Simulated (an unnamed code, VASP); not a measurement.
# Cross-check of Al37N36 (start site: Al_i (6-fold void)) between VASP and the unnamed code, part 2 of 4

Aim: how closely do two programs agree when they are given the same cell, functional and k mesh? The structure shown is the start of the unnamed-code relaxation below; VASP solves that cell, so the two are compared at the walk's first step.

VASP 6.6.1 and the unnamed code.

So far: Set-up; the unnamed code: relaxation, PBEsol.

## (3) VASP: single point, PBEsol, start cell, pair 1

Level of this step: PBEsol; plane waves and PAW (Al, N) (VASP).

The same cell, functional and mesh now go to VASP, with its own data sets.

Lines of VASP's logs that name or quote its potential files are left out.

INCAR

```
SYSTEM = Al37N36
PREC = Accurate
ENCUT = 520
EDIFF = 1E-06
NELM = 120
ISMEAR = 0
SIGMA = 0.01
LREAL = Auto
ALGO = Normal
GGA = PS
NELECT = 288
NBANDS = 200
LORBIT = 11
LWAVE = .FALSE.
LCHARG = .FALSE.
ISIF = 2
ISYM = 0
LASPH = .TRUE.
GGA_COMPAT = .FALSE.
EFERMI = MIDGAP
NCORE = 2
```

POSCAR

```
Al37N36
1.0
    9.3449670082      0.0000000862      0.0000000000
   -4.6724835787      8.0929787835      0.0000000000
    0.0000000000      0.0000000000      9.9778324024
Al N
37 36
Direct
    0.2225184515      0.1119748371      0.2488669783
    0.1114364639      0.2222929330      0.4979845120
    0.2222520711      0.1114942971      0.7498407167
    0.1110156501      0.2227625994      0.0014241167
    0.2204714843      0.4436770535      0.2467472794
    0.1115035679      0.5565988879      0.4977400702
    0.2147496697      0.4410473667      0.7524698449
    0.1109366039      0.5555114020      0.0014116891
    0.2222922480      0.7776737280      0.2487249635
    0.1118508064      0.8896705630      0.4998502479
    0.2223226531      0.7779686750      0.7497591359
    0.1135939341      0.8904852197      0.9989714798
    0.5563592737      0.1118597955      0.2487447073
    0.4442840573      0.2219667208      0.5002643659
    0.5559397930      0.1115162879      0.7498866185
    0.4434766087      0.2202525188      0.9987048888
    0.5606669905      0.4544875317      0.2192907148
    0.4221084974      0.5444363666      0.5211189956
    0.5537585011      0.4405511305      0.7521722853
    0.4376961867      0.5526520064      0.9865459353
    0.5601004053      0.7733535598      0.2202340059
    0.4442171874      0.8893580663      0.4998083550
    0.5536778815      0.7804274694      0.7520494129
    0.4433830153      0.8905141302      0.9988562243
    0.8901606066      0.1134611801      0.2468049072
    0.7771725709      0.2224119179      0.4977889786
    0.8926418487      0.1187817179      0.7523193112
    0.7783809284      0.2227410921      0.0013533598
    0.8902083946      0.4439827435      0.2467162106
    0.7886913818      0.5450976766      0.5205003242
    0.8928423643      0.4410719487      0.7523152021
    0.7817500423      0.5530592693      0.9870087613
    0.8806149233      0.7739088526      0.2217554786
    0.7889902668      0.9111379295      0.5201521524
    0.8934741144      0.7804907305      0.7522242003
    0.7813070867      0.8959340098      0.9873564320
    0.6655552139      0.6660741473      0.3848583385
    0.2222213442      0.1117536577      0.4399526694
    0.1116437479      0.2222107630      0.1916921354
    0.2217845476      0.1121085332      0.9401198198
    0.1116625791      0.2221596075      0.6876580727
    0.2194827801      0.4435701708      0.4392235531
    0.1116927369      0.5559116255      0.1916179710
    0.2149276464      0.4414238659      0.9377146882
    0.1118559189      0.5563811683      0.6873651233
    0.2221688035      0.7785170516      0.4396820695
    0.1109921313      0.8888745643      0.1902207738
    0.2216558155      0.7774350025      0.9400720138
    0.1127525814      0.8896538818      0.6901550078
    0.5552159911      0.1114437559      0.4397261673
    0.4456280646      0.2236387874      0.1900740485
    0.5564826750      0.1120901186      0.9401591069
    0.4441166092      0.2209574508      0.6906487023
    0.5594282851      0.4531949298      0.4581257547
    0.4281259487      0.5474953144      0.1720068980
    0.5546237220      0.4428649880      0.9409545702
    0.4405487037      0.5535931926      0.7038451556
    0.5593738976      0.7736655587      0.4566779453
    0.4453485687      0.8887322152      0.1902682791
    0.5543827586      0.7797310633      0.9406701397
    0.4441233753      0.8898538047      0.6901086050
    0.8900967106      0.1143204434      0.4392058138
    0.7781132093      0.2224466394      0.1915660559
    0.8922816829      0.1184682363      0.9378045875
    0.7775089936      0.2221377296      0.6874110251
    0.8899857811      0.4439135477      0.4390613936
    0.7869745883      0.5485923108      0.1726664601
    0.8922924077      0.4413781401      0.9377570822
    0.7805107325      0.5539709238      0.7033171852
    0.8803739100      0.7742670643      0.4558581280
    0.7863514043      0.9051177728      0.1730203445
    0.8913107131      0.7797592323      0.9406743490
    0.7802847336      0.8931945982      0.7030008841
```

KPOINTS

```
Points of the shifted mesh
1
Reciprocal
 0.2500000000  0.2500000000  0.2500000000 1
```

PAW data sets: Al and N (PBE family, release 64).

On the command line:

```sh
$ mpirun -np 8 vasp_std
```

Numbers of over 12 decimals in the logs are rounded to 6 here.

The log of the run:

```text
[banner, memory and clock lines left out]
running    8 mpi-ranks, on    1 nodes
[...]
|                                                                             |
|               ----> ADVICE to this user running VASP <----                  |
|                                                                             |
|     You enforced a specific xc type in the INCAR file but a different       |
|     [... a line on the potential file left out ...]
|     I HOPE YOU KNOW WHAT YOU ARE DOING!                                     |
|                                                                             |

 LDA part: xc-table for (Slater+PW92), standard interpolation
 POSCAR, INCAR and KPOINTS ok, starting setup
[...]
entering main loop
       N       E                     dE             d eps       ncg     rms          rms(c)
DAV:   1     0.114818023566E+04    0.11482E+04   -0.13325E+05   400   0.130E+03
DAV:   2    -0.535335897283E+03   -0.16835E+04   -0.16136E+04   504   0.266E+02
DAV:   3    -0.661225361169E+03   -0.12589E+03   -0.12485E+03   488   0.760E+01
DAV:   4    -0.663099497222E+03   -0.18741E+01   -0.18681E+01   472   0.101E+01
DAV:   5    -0.663137045776E+03   -0.37549E-01   -0.37508E-01   496   0.137E+00BRMIX: very serious problems
 the old and the new charge density differ
 old charge density:   291.00000 new  288.00000
    0.490E+01
DAV:   6    -0.587283407510E+03    0.75854E+02   -0.28949E+02   464   0.319E+01    0.183E+01
DAV:   7    -0.586931306155E+03    0.35210E+00   -0.13670E+01   464   0.743E+00    0.123E+01
DAV:   8    -0.586295239657E+03    0.63607E+00   -0.12386E+00   480   0.299E+00    0.313E+00
DAV:   9    -0.586199878331E+03    0.95361E-01   -0.22766E-01   496   0.129E+00    0.102E+00
[...]
DAV:  14    -0.586201386156E+03    0.55012E-06   -0.15193E-04   448   0.343E-02    0.228E-02
DAV:  15    -0.586201385058E+03    0.10978E-05   -0.47546E-05   480   0.144E-02    0.110E-02
DAV:  16    -0.586201384399E+03    0.65905E-06   -0.44991E-06   440   0.638E-03
   1 F= -.58620138E+03 E0= -.58620138E+03  d E =0.000000E+00
```

Parts of OUTCAR (step 3):

```text
  FREE ENERGIE OF THE ION-ELECTRON SYSTEM (eV)
  ---------------------------------------------------
  free  energy   TOTEN  =      -586.2013843988 eV

  energy  without entropy=     -586.2013843988  energy(sigma->0) =     -586.20138440
```

The cell is charged against a uniform background.

The run ends at a pressure of -3.22 GPa, with forces up to 4.2 eV/Å.

## (4) Differences

Known differences besides the potentials themselves: fixed occupations in the unnamed code, narrow Gaussian smearing in VASP; the cutoff is 420 eV in the unnamed code and 520 eV in VASP (PREC = Accurate, projectors in real space); the unnamed code makes its cores anew for this functional, VASP keeps those of its PBE data sets. Total energies have different zeros and are not compared.

Forces on 9 of the 73 atoms, those with the largest forces and the largest differences (eV/Å; atoms numbered as in POSCAR):

| atom | unnamed code x, y, z | VASP x, y, z |
| --- | --- | --- |
| Al17 | 0.026, -3.899, -1.491 | 0.025, -3.897, -1.495 |
| Al21 | -3.363, 1.983, -1.416 | -3.358, 1.983, -1.416 |
| Al33 | 3.320, 1.953, -1.396 | 3.317, 1.953, -1.401 |
| N54 | 0.002, 1.698, -1.813 | 0.001, 1.671, -1.810 |
| N55 | 2.280, 1.233, 2.070 | 2.278, 1.231, 2.078 |
| N58 | 1.491, -0.864, -1.780 | 1.468, -0.851, -1.776 |
| N67 | -2.290, 1.261, 2.006 | -2.288, 1.259, 2.013 |
| N70 | -1.473, -0.898, -1.771 | -1.452, -0.886, -1.768 |
| N71 | 0.070, -2.574, 1.991 | 0.070, -2.571, 1.998 |

The forces differ by 5.2 meV/Å r.m.s., which is 0.7 % of the r.m.s. force of 0.772 eV/Å (both taken over all components). The cell carries a charge of +3 e against a uniform background, so its pressure also hangs on how the neutralising background is counted, and in a defect's cell a gap may be the spacing between its levels.

## (5) the unnamed code: relaxation, PBEsol

The two programs are compared at the cell with which this relaxation starts, whose forces are those of its first step.

The structure compared here is the start of the unnamed-code relaxation; VASP solves that cell, so the two are compared at the walk's first step.

input.yaml

```yaml
crystal:
  lattice:
    - [9.3449670082, 8.62e-08, 0.0]
    - [-4.6724835787, 8.0929787835, 0.0]
    - [0.0, 0.0, 9.9778324024]
  atoms:
    - { symbol: Al, position: [0.2222222222, 0.1111111111, 0.249560765] }
    - { symbol: Al, position: [0.1111111111, 0.2222222222, 0.499560765] }
    - { symbol: "N", position: [0.2222222222, 0.1111111111, 0.440439235] }
    - { symbol: "N", position: [0.1111111111, 0.2222222222, 0.190439235] }
    - { symbol: Al, position: [0.2222222222, 0.1111111111, 0.749560765] }
    - { symbol: Al, position: [0.1111111111, 0.2222222222, 0.999560765] }
    - { symbol: "N", position: [0.2222222222, 0.1111111111, 0.940439235] }
    - { symbol: "N", position: [0.1111111111, 0.2222222222, 0.690439235] }
    - { symbol: Al, position: [0.2222222222, 0.4444444444, 0.249560765] }
    - { symbol: Al, position: [0.1111111111, 0.5555555556, 0.499560765] }
    - { symbol: "N", position: [0.2222222222, 0.4444444444, 0.440439235] }
    - { symbol: "N", position: [0.1111111111, 0.5555555556, 0.190439235] }
    - { symbol: Al, position: [0.2222222222, 0.4444444444, 0.749560765] }
    - { symbol: Al, position: [0.1111111111, 0.5555555556, 0.999560765] }
    - { symbol: "N", position: [0.2222222222, 0.4444444444, 0.940439235] }
    - { symbol: "N", position: [0.1111111111, 0.5555555556, 0.690439235] }
    - { symbol: Al, position: [0.2222222222, 0.7777777778, 0.249560765] }
    - { symbol: Al, position: [0.1111111111, 0.8888888889, 0.499560765] }
    - { symbol: "N", position: [0.2222222222, 0.7777777778, 0.440439235] }
    - { symbol: "N", position: [0.1111111111, 0.8888888889, 0.190439235] }
    - { symbol: Al, position: [0.2222222222, 0.7777777778, 0.749560765] }
    - { symbol: Al, position: [0.1111111111, 0.8888888889, 0.999560765] }
    - { symbol: "N", position: [0.2222222222, 0.7777777778, 0.940439235] }
    - { symbol: "N", position: [0.1111111111, 0.8888888889, 0.690439235] }
    - { symbol: Al, position: [0.5555555556, 0.1111111111, 0.249560765] }
    - { symbol: Al, position: [0.4444444444, 0.2222222222, 0.499560765] }
    - { symbol: "N", position: [0.5555555556, 0.1111111111, 0.440439235] }
    - { symbol: "N", position: [0.4444444444, 0.2222222222, 0.190439235] }
    - { symbol: Al, position: [0.5555555556, 0.1111111111, 0.749560765] }
    - { symbol: Al, position: [0.4444444444, 0.2222222222, 0.999560765] }
    - { symbol: "N", position: [0.5555555556, 0.1111111111, 0.940439235] }
    - { symbol: "N", position: [0.4444444444, 0.2222222222, 0.690439235] }
    - { symbol: Al, position: [0.5592761879, 0.4503829173, 0.2483709568] }
    - { symbol: Al, position: [0.4461372562, 0.5569355761, 0.5043541166] }
    - { symbol: "N", position: [0.5522474559, 0.4433953763, 0.4362451113] }
    - { symbol: "N", position: [0.4467708697, 0.5615424943, 0.1893713595] }
    - { symbol: Al, position: [0.5555555556, 0.4444444444, 0.749560765] }
    - { symbol: Al, position: [0.4444444444, 0.5555555556, 0.999560765] }
    - { symbol: "N", position: [0.5555555556, 0.4444444444, 0.940439235] }
    - { symbol: "N", position: [0.4444444444, 0.5555555556, 0.690439235] }
    - { symbol: Al, position: [0.5565491324, 0.7832711468, 0.2511615525] }
    - { symbol: Al, position: [0.4444444444, 0.8888888889, 0.499560765] }
    - { symbol: "N", position: [0.5582471937, 0.7745794227, 0.4419331681] }
    - { symbol: "N", position: [0.4444444444, 0.8888888889, 0.190439235] }
    - { symbol: Al, position: [0.5555555556, 0.7777777778, 0.749560765] }
    - { symbol: Al, position: [0.4444444444, 0.8888888889, 0.999560765] }
    - { symbol: "N", position: [0.5555555556, 0.7777777778, 0.940439235] }
    - { symbol: "N", position: [0.4444444444, 0.8888888889, 0.690439235] }
    - { symbol: Al, position: [0.8888888889, 0.1111111111, 0.249560765] }
    - { symbol: Al, position: [0.7777777778, 0.2222222222, 0.499560765] }
    - { symbol: "N", position: [0.8888888889, 0.1111111111, 0.440439235] }
    - { symbol: "N", position: [0.7777777778, 0.2222222222, 0.190439235] }
    - { symbol: Al, position: [0.8888888889, 0.1111111111, 0.749560765] }
    - { symbol: Al, position: [0.7777777778, 0.2222222222, 0.999560765] }
    - { symbol: "N", position: [0.8888888889, 0.1111111111, 0.940439235] }
    - { symbol: "N", position: [0.7777777778, 0.2222222222, 0.690439235] }
    - { symbol: Al, position: [0.8888888889, 0.4444444444, 0.249560765] }
    - { symbol: Al, position: [0.7817839656, 0.5597267624, 0.4963313266] }
    - { symbol: "N", position: [0.8888888889, 0.4444444444, 0.440439235] }
    - { symbol: "N", position: [0.7746142394, 0.5571614848, 0.1935398664] }
    - { symbol: Al, position: [0.8888888889, 0.4444444444, 0.749560765] }
    - { symbol: Al, position: [0.7777777778, 0.5555555556, 0.999560765] }
    - { symbol: "N", position: [0.8888888889, 0.4444444444, 0.940439235] }
    - { symbol: "N", position: [0.7777777778, 0.5555555556, 0.690439235] }
    - { symbol: Al, position: [0.8933477495, 0.7819390576, 0.2525201644] }
    - { symbol: Al, position: [0.7770230385, 0.885504277, 0.4954615236] }
    - { symbol: "N", position: [0.8843146983, 0.7754330595, 0.4370712387] }
    - { symbol: "N", position: [0.7767233735, 0.8936243405, 0.1901457157] }
    - { symbol: Al, position: [0.8888888889, 0.7777777778, 0.749560765] }
    - { symbol: Al, position: [0.7777777778, 0.8888888889, 0.999560765] }
    - { symbol: "N", position: [0.8888888889, 0.7777777778, 0.940439235] }
    - { symbol: "N", position: [0.7777777778, 0.8888888889, 0.690439235] }
    - { symbol: Al, position: [0.6716906169, 0.6720185954, 0.3461978008] }
total_charge: 1
basis:
  ecutwfc: 420
  xc_grid: 2
hamiltonian:
  xc: pbesol
  pseudopotentials: { kind: paw, paw: { folder: soft_1 }, xc_functional: pbe }
kpoints:
  mp_grid: { grid: [1, 1, 1], shift: [0.25, 0.25, 0.25] }
scf:
  occupations: { method: fixed }
  max_iter: 100
output:
  forces: true
  eigenvalues: unsolved
  write_density: true
  write_potential: true
  volumetric_format: npy
relax:
  f_tol: 0.02
  max_steps: 70
```

On the command line:

```sh
$ dft run input.yaml --threads 4 --pin off --max-ram 16015MiB --backend cpu --events-out ev --progress --plain --runs-dir out
```

The log of the run:

```text
[...]
Crystal: 73 atoms, lattice volume = 754.610 Å³
Basis set: ecut = 420 eV, 14781 PW (Γ), exchange–correlation on 128×128×144 points (8 copies of the dense FFT grid, shifted against one another)
Bands: 218, of which v1, the nominal top of the filled ones, is band 145 counted from 1 (144 counted from 0)
Symmetry: 1 space group operations
[...]
k-points: 1
[...]
- { symbol: N, position: [0.214928, 0.441424, 0.937715] }
    - { symbol: N, position: [0.111856, 0.556381, 0.687365] }
[...]
- { symbol: Al, position: [0.788990, 0.911138, 0.520152] }
    - { symbol: N, position: [0.880374, 0.774267, 0.455858] }
    - { symbol: N, position: [0.786351, 0.905118, 0.173020] }
    - { symbol: Al, position: [0.893474, 0.780491, 0.752224] }
    - { symbol: Al, position: [0.781307, 0.895934, 0.987356] }
    - { symbol: N, position: [0.891311, 0.779759, 0.940674] }
    - { symbol: N, position: [0.780285, 0.893195, 0.703001] }
    - { symbol: Al, position: [0.665555, 0.666074, 0.384858] }
[...]
```

It took 29 s on 4 threads of Intel Xeon Platinum 8488C (Sapphire Rapids), shared host; peak memory 1.2 GiB.

(Continued in part 3 of 4.)

[Lines on the potential files, build, host, timing and source positions are cut from VASP's logs without a mark.]

[Logs are printed without paths, hosts, clocks, repeated set-up lines and the standing remarks that a program may print on its own settings, such as how far it seeks lower states.]

[Hosts, paths, dates, database ids (printed as entryN), source tags and the programs' standing remarks are cut or masked in the printed files.]

[VASP runs that did not converge can be left out without a line of their own.]
